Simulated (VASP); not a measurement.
# TePd (P6_3/mmc) in VASP: relaxation of shape and atoms at fixed volume with r2SCAN

Aim: the relaxation of shape and atoms at fixed volume of TePd with r2SCAN.

All numbers are computed with VASP 6.6.1; they aren't measurements. Logs are shortened: lines on timing, memory, paths and dates and some standing lists are left out, and cuts for length are marked.

## 1. The cell of the first run

It takes space group P6_3/mmc (No. 194, hexagonal). The conventional cell has a = 4.313 Å, b = 4.313 Å, c = 5.935 Å, α = 90.00°, β = 90.00°, γ = 120.00°. Within 3.9 Å of Te (site symmetry -6m2) lie 6 Pd at 2.90 Å and 6 Te at 3.87 Å. Within 3.8 Å of Pd (site symmetry -3m) lie 6 Te at 2.90 Å and 2 Pd at 2.97 Å.

## 2. Relaxation of shape and atoms at fixed volume, r2SCAN (23.91 Å³/atom)

Contents of POSCAR:

```
TePd
1.0
    4.3133318570      0.0000000000      0.0000000000
   -2.1566659285      3.7354549631      0.0000000000
    0.0000000000      0.0000000000      5.9350650511
Te Pd
2 2
Direct
    0.3333333333      0.6666666667      0.2500000000
    0.6666666667      0.3333333333      0.7500000000
    0.0000000000      0.0000000000      0.0000000000
    0.0000000000      0.0000000000      0.5000000000
```

Contents of INCAR.step1:

```
  ALGO = Normal
  EDIFF = 1E-4
  ENCUT = 600
  GGA = PE
  ISMEAR = 0
  KPAR = 4
  LASPH = T
  LCHARG = F
  LREAL = F
  LWAVE = T
  NELM = 60
  PREC = Accurate
  SIGMA = 0.1
```

Contents of INCAR.step2:

```
  ALGO = Normal
  EDIFF = 1E-6
  EDIFFG = -0.01
  ENCUT = 600
  IBRION = 2
  ISIF = 4
  ISMEAR = 0
  ISTART = 1
  KPAR = 4
  LASPH = T
  LCHARG = F
  LMIXTAU = T
  LREAL = F
  LWAVE = F
  METAGGA = R2SCAN
  NELM = 60
  NSW = 50
  PREC = Accurate
  SIGMA = 0.1
```

Contents of KPOINTS:

```
k-points
0
Gamma
  12 12 8
```

Potentials or basis: VASP PAW PBE potentials, release 64 (Te, Pd).

On the command line:

```console
$ cat potpaw_PBE.64/Te/POTCAR potpaw_PBE.64/Pd/POTCAR > POTCAR
$ cp INCAR.step1 INCAR
$ mpirun -np 4 vasp_std > vasp.out
$ cp INCAR.step2 INCAR
$ mpirun -np 4 vasp_std > vasp.out
```

OUTCAR:

```text
EDIFF = 1E-6
   EDIFFG = -0.01
   ENCUT = 600
   IBRION = 2
   ISIF = 4
   ISMEAR = 0
   ISTART = 1
   LASPH = T
   LREAL = F
   METAGGA = R2SCAN
   NELM = 60
   NSW = 50
   PREC = Accurate

 ion  position               nearest neighbor table
   1  0.333  0.667  0.250-   3 2.90   4 2.90   3 2.90   4 2.90   3 2.90   4 2.90
   2  0.667  0.333  0.750-   3 2.90   4 2.90   3 2.90   4 2.90   3 2.90   4 2.90
   3  0.000  0.000  0.000-   1 2.90   2 2.90   1 2.90   2 2.90   2 2.90   1 2.90   4 2.97   4 2.97

   4  0.000  0.000  0.500-   1 2.90   2 2.90   1 2.90   2 2.90   2 2.90   1 2.90   3 2.97   3 2.97

  LATTYP: Found a hexagonal cell.
 ALAT       =     4.3133318570
 C/A-ratio  =     1.3759815493

  Lattice vectors:

 A1 = (   4.3133318570,   0.0000000000,   0.0000000000)
 A2 = (  -2.1566659285,   3.7354549631,   0.0000000000)
 A3 = (   0.0000000000,   0.0000000000,   5.9350650511)

Analysis of symmetry for initial positions (statically):
=====================================================================
 Subroutine PRICEL returns:
 Original cell was already a primitive cell.

 Routine SETGRP: Setting up the symmetry group for a
 hexagonal supercell.

 Subroutine GETGRP returns: Found 24 space group operations
 (whereof 12 operations were pure point group operations)
 out of a pool of 24 trial point group operations.

The static configuration has the point symmetry D_3d.
 The point group associated with its full space group is D_6h.

Analysis of symmetry for dynamics (positions and initial velocities):
=====================================================================
 Subroutine PRICEL returns:
 Original cell was already a primitive cell.

 Routine SETGRP: Setting up the symmetry group for a
 hexagonal supercell.

 Subroutine GETGRP returns: Found 24 space group operations
 (whereof 12 operations were pure point group operations)
 out of a pool of 24 trial point group operations.

The dynamic configuration has the point symmetry D_3d.
 The point group associated with its full space group is D_6h.

 Subroutine INISYM returns: Found 24 space group operations
 (whereof 12 operations are pure point group operations),
 and found     1 'primitive' translations

----------------------------------------------------------------------------------------

                                     Primitive cell

  volume of cell :      95.6273

  direct lattice vectors                    reciprocal lattice vectors
     4.313331857  0.000000000  0.000000000     0.231839337  0.133852504  0.000000000
    -2.156665928  3.735454963  0.000000000     0.000000000  0.267705008  0.000000000
[... 103 lines left out ...]
   EFERMI =   0.00;   METHOD = LEGACY
   ISMEAR =     0;   SIGMA  =   0.10  broadening in eV -4-tet -1-fermi 0-gaus
   EFERMI_NEDOS =   21; number of points for ismear=-14 and -15
   IALGO  =     38    algorithm
   IMIX   =      4    mixing-type and parameters
     AMIX     =   0.40;   BMIX     =  1.00
     AMIX_MAG =   1.60;   BMIX_MAG =  1.00
  volume/ion in A,a.u.               =      23.91       161.33
  Fermi-wavevector in a.u.,A,eV,Ry     =   1.136574  2.147813 17.575998  1.291799
  Thomas-Fermi vector in A             =   2.273279
   LORBIT       =      0    0 simple, 1 ext, 2 COOP (PROOUT), +10 PAW based schemes
   METAGGA = R2SCAN    functional components
   LHFCALC =     F    Hartree Fock is set to
   AEXX    =    0.0000 exact exchange contribution
   IVDW    =     0    specifies the selected vdW correction
   LEPSILON=     F    determine dielectric tensor
   LRPA    =     F    only Hartree local field effects (RPA)
 conjugate gradient relaxation of ions
 non-spin polarized calculation
 Gauss-broadening in eV      SIGMA  =   0.10
  energy-cutoff  :      600.00
  volume of cell :       95.63
 maximum number of plane-waves:      3221
 NGX is ok and might be reduce to    36
   NGX = 17   NGY = 17   NGZ = 23

--------------------------------------- Ionic step        1  -------------------------------------------

 number of electron      32.0000003 magnetization

 Free energy of the ion-electron system (eV)
  ---------------------------------------------------
  ext. energy  EPLUGINS =         0.00000000
  ---------------------------------------------------
  free energy    TOTEN  =       -97.94580740 eV

  energy without entropy =      -97.93236659  energy(sigma->0) =      -97.93908699

------------------------ aborting loop because EDIFF is reached ----------------------------------------

  FORCE on cell =-STRESS in cart. coord.  units (eV):
  Direction    XX          YY          ZZ          XY          YZ          ZX
  --------------------------------------------------------------------------------------
  -------------------------------------------------------------------------------------
  Total       -4.7053143     -4.7053143     -4.5107463     -0.0000000      0.0000000      0.0000000
  in kB      -78.8346888    -78.8346888    -75.5748208     -0.0000000      0.0000000      0.0000000
  external PRESSURE =     -77.7480661 kB  Pullay stress =       0.0000000 kB
[... 63 lines left out ...]
--------------------------------------- Ionic step        3  -------------------------------------------

 number of electron      32.0000000 magnetization

 Free energy of the ion-electron system (eV)
  ---------------------------------------------------
  ext. energy  EPLUGINS =         0.00000000
  ---------------------------------------------------
  free energy    TOTEN  =       -97.94617083 eV

  energy without entropy =      -97.93271709  energy(sigma->0) =      -97.93944396

 E-fermi :   7.2873     XC(G=0): -11.1052

 val. band max:        7.2835203802   @ k =   0.3333   0.2500   0.0000
 cond. band min:       7.3079919041   @ k =   0.4167   0.1667   0.1250
 fundamental gap:      0.0244715239
 Fermi energy:         7.2873191877

 k-point     1 :       0.0000    0.0000    0.0000
  band No.  band energies     occupation
      1      -5.7875      2.00000
      2      -3.8988      2.00000
      3       1.4341      2.00000
      4       2.4746      2.00000
      5       2.4746      2.00000
      6       3.5055      2.00000
[... 541 lines left out ...]
     19      11.1780      0.00000
     20      11.5170      0.00000

 [... further k-points ...]

------------------------ aborting loop because EDIFF is reached ----------------------------------------

  FORCE on cell =-STRESS in cart. coord.  units (eV):
  Direction    XX          YY          ZZ          XY          YZ          ZX
  --------------------------------------------------------------------------------------
  -------------------------------------------------------------------------------------
  Total       -4.6283986     -4.6283986     -4.6312035      0.0000000     -0.0000000      0.0000000
  in kB      -77.5460126    -77.5460126    -77.5930073      0.0000000     -0.0000000      0.0000000
  external PRESSURE =     -77.5616775 kB  Pullay stress =       0.0000000 kB
[... 19 lines left out ...]
  FREE ENERGIE OF THE ION-ELECTRON SYSTEM (eV)
  ---------------------------------------------------
  free  energy   TOTEN  =       -97.9461708264 eV

  energy  without entropy=      -97.9327170879  energy(sigma->0) =      -97.93944396

 reached required accuracy - stopping structural energy minimisation
```

Run time: 13 min. Hardware: 4 MPI ranks of AMD EPYC 9755, shared host; peak memory 0.39 GiB.

Results:

```yaml
Free_energy: -97.9462 eV
Energy_gained_by_relaxing: 0.1 meV/atom
Ionic_steps: 3
Pressure_after_relaxing: -7.8 GPa
Band_gap_on_the_k_mesh: zero (bands 16 and 17 overlap by 1.12 eV)
```

The path:
```tsv
step	energy change (eV)	largest force (eV/Å)	pressure (GPa)	volume (Å³)
1	0.0000	0.0000	-7.77	95.63
2	-0.0002	0.0000	-7.78	95.63
3	-0.0004	0.0000	-7.76	95.63
```

Final structure:
```yaml
crystal:
  lattice:
    - [4.30520, 0.00000, 0.00000]
    - [-2.15260, 3.72841, 0.00000]
    - [0.00000, 0.00000, 5.95750]
  atoms:
    - { symbol: Te, position: [0.33333, 0.66667, 0.25000] }
    - { symbol: Te, position: [0.66667, 0.33333, 0.75000] }
    - { symbol: Pd, position: [0.00000, 0.00000, 0.00000] }
    - { symbol: Pd, position: [0.00000, 0.00000, 0.50000] }
```

Caveat: the PAW data sets were made with another functional, which shifts forces and pressure a little; spin-orbit coupling is left out, which moves the levels of the heavy elements.

The gap in the log of VASP goes by the Fermi energy; the results here count the filled bands.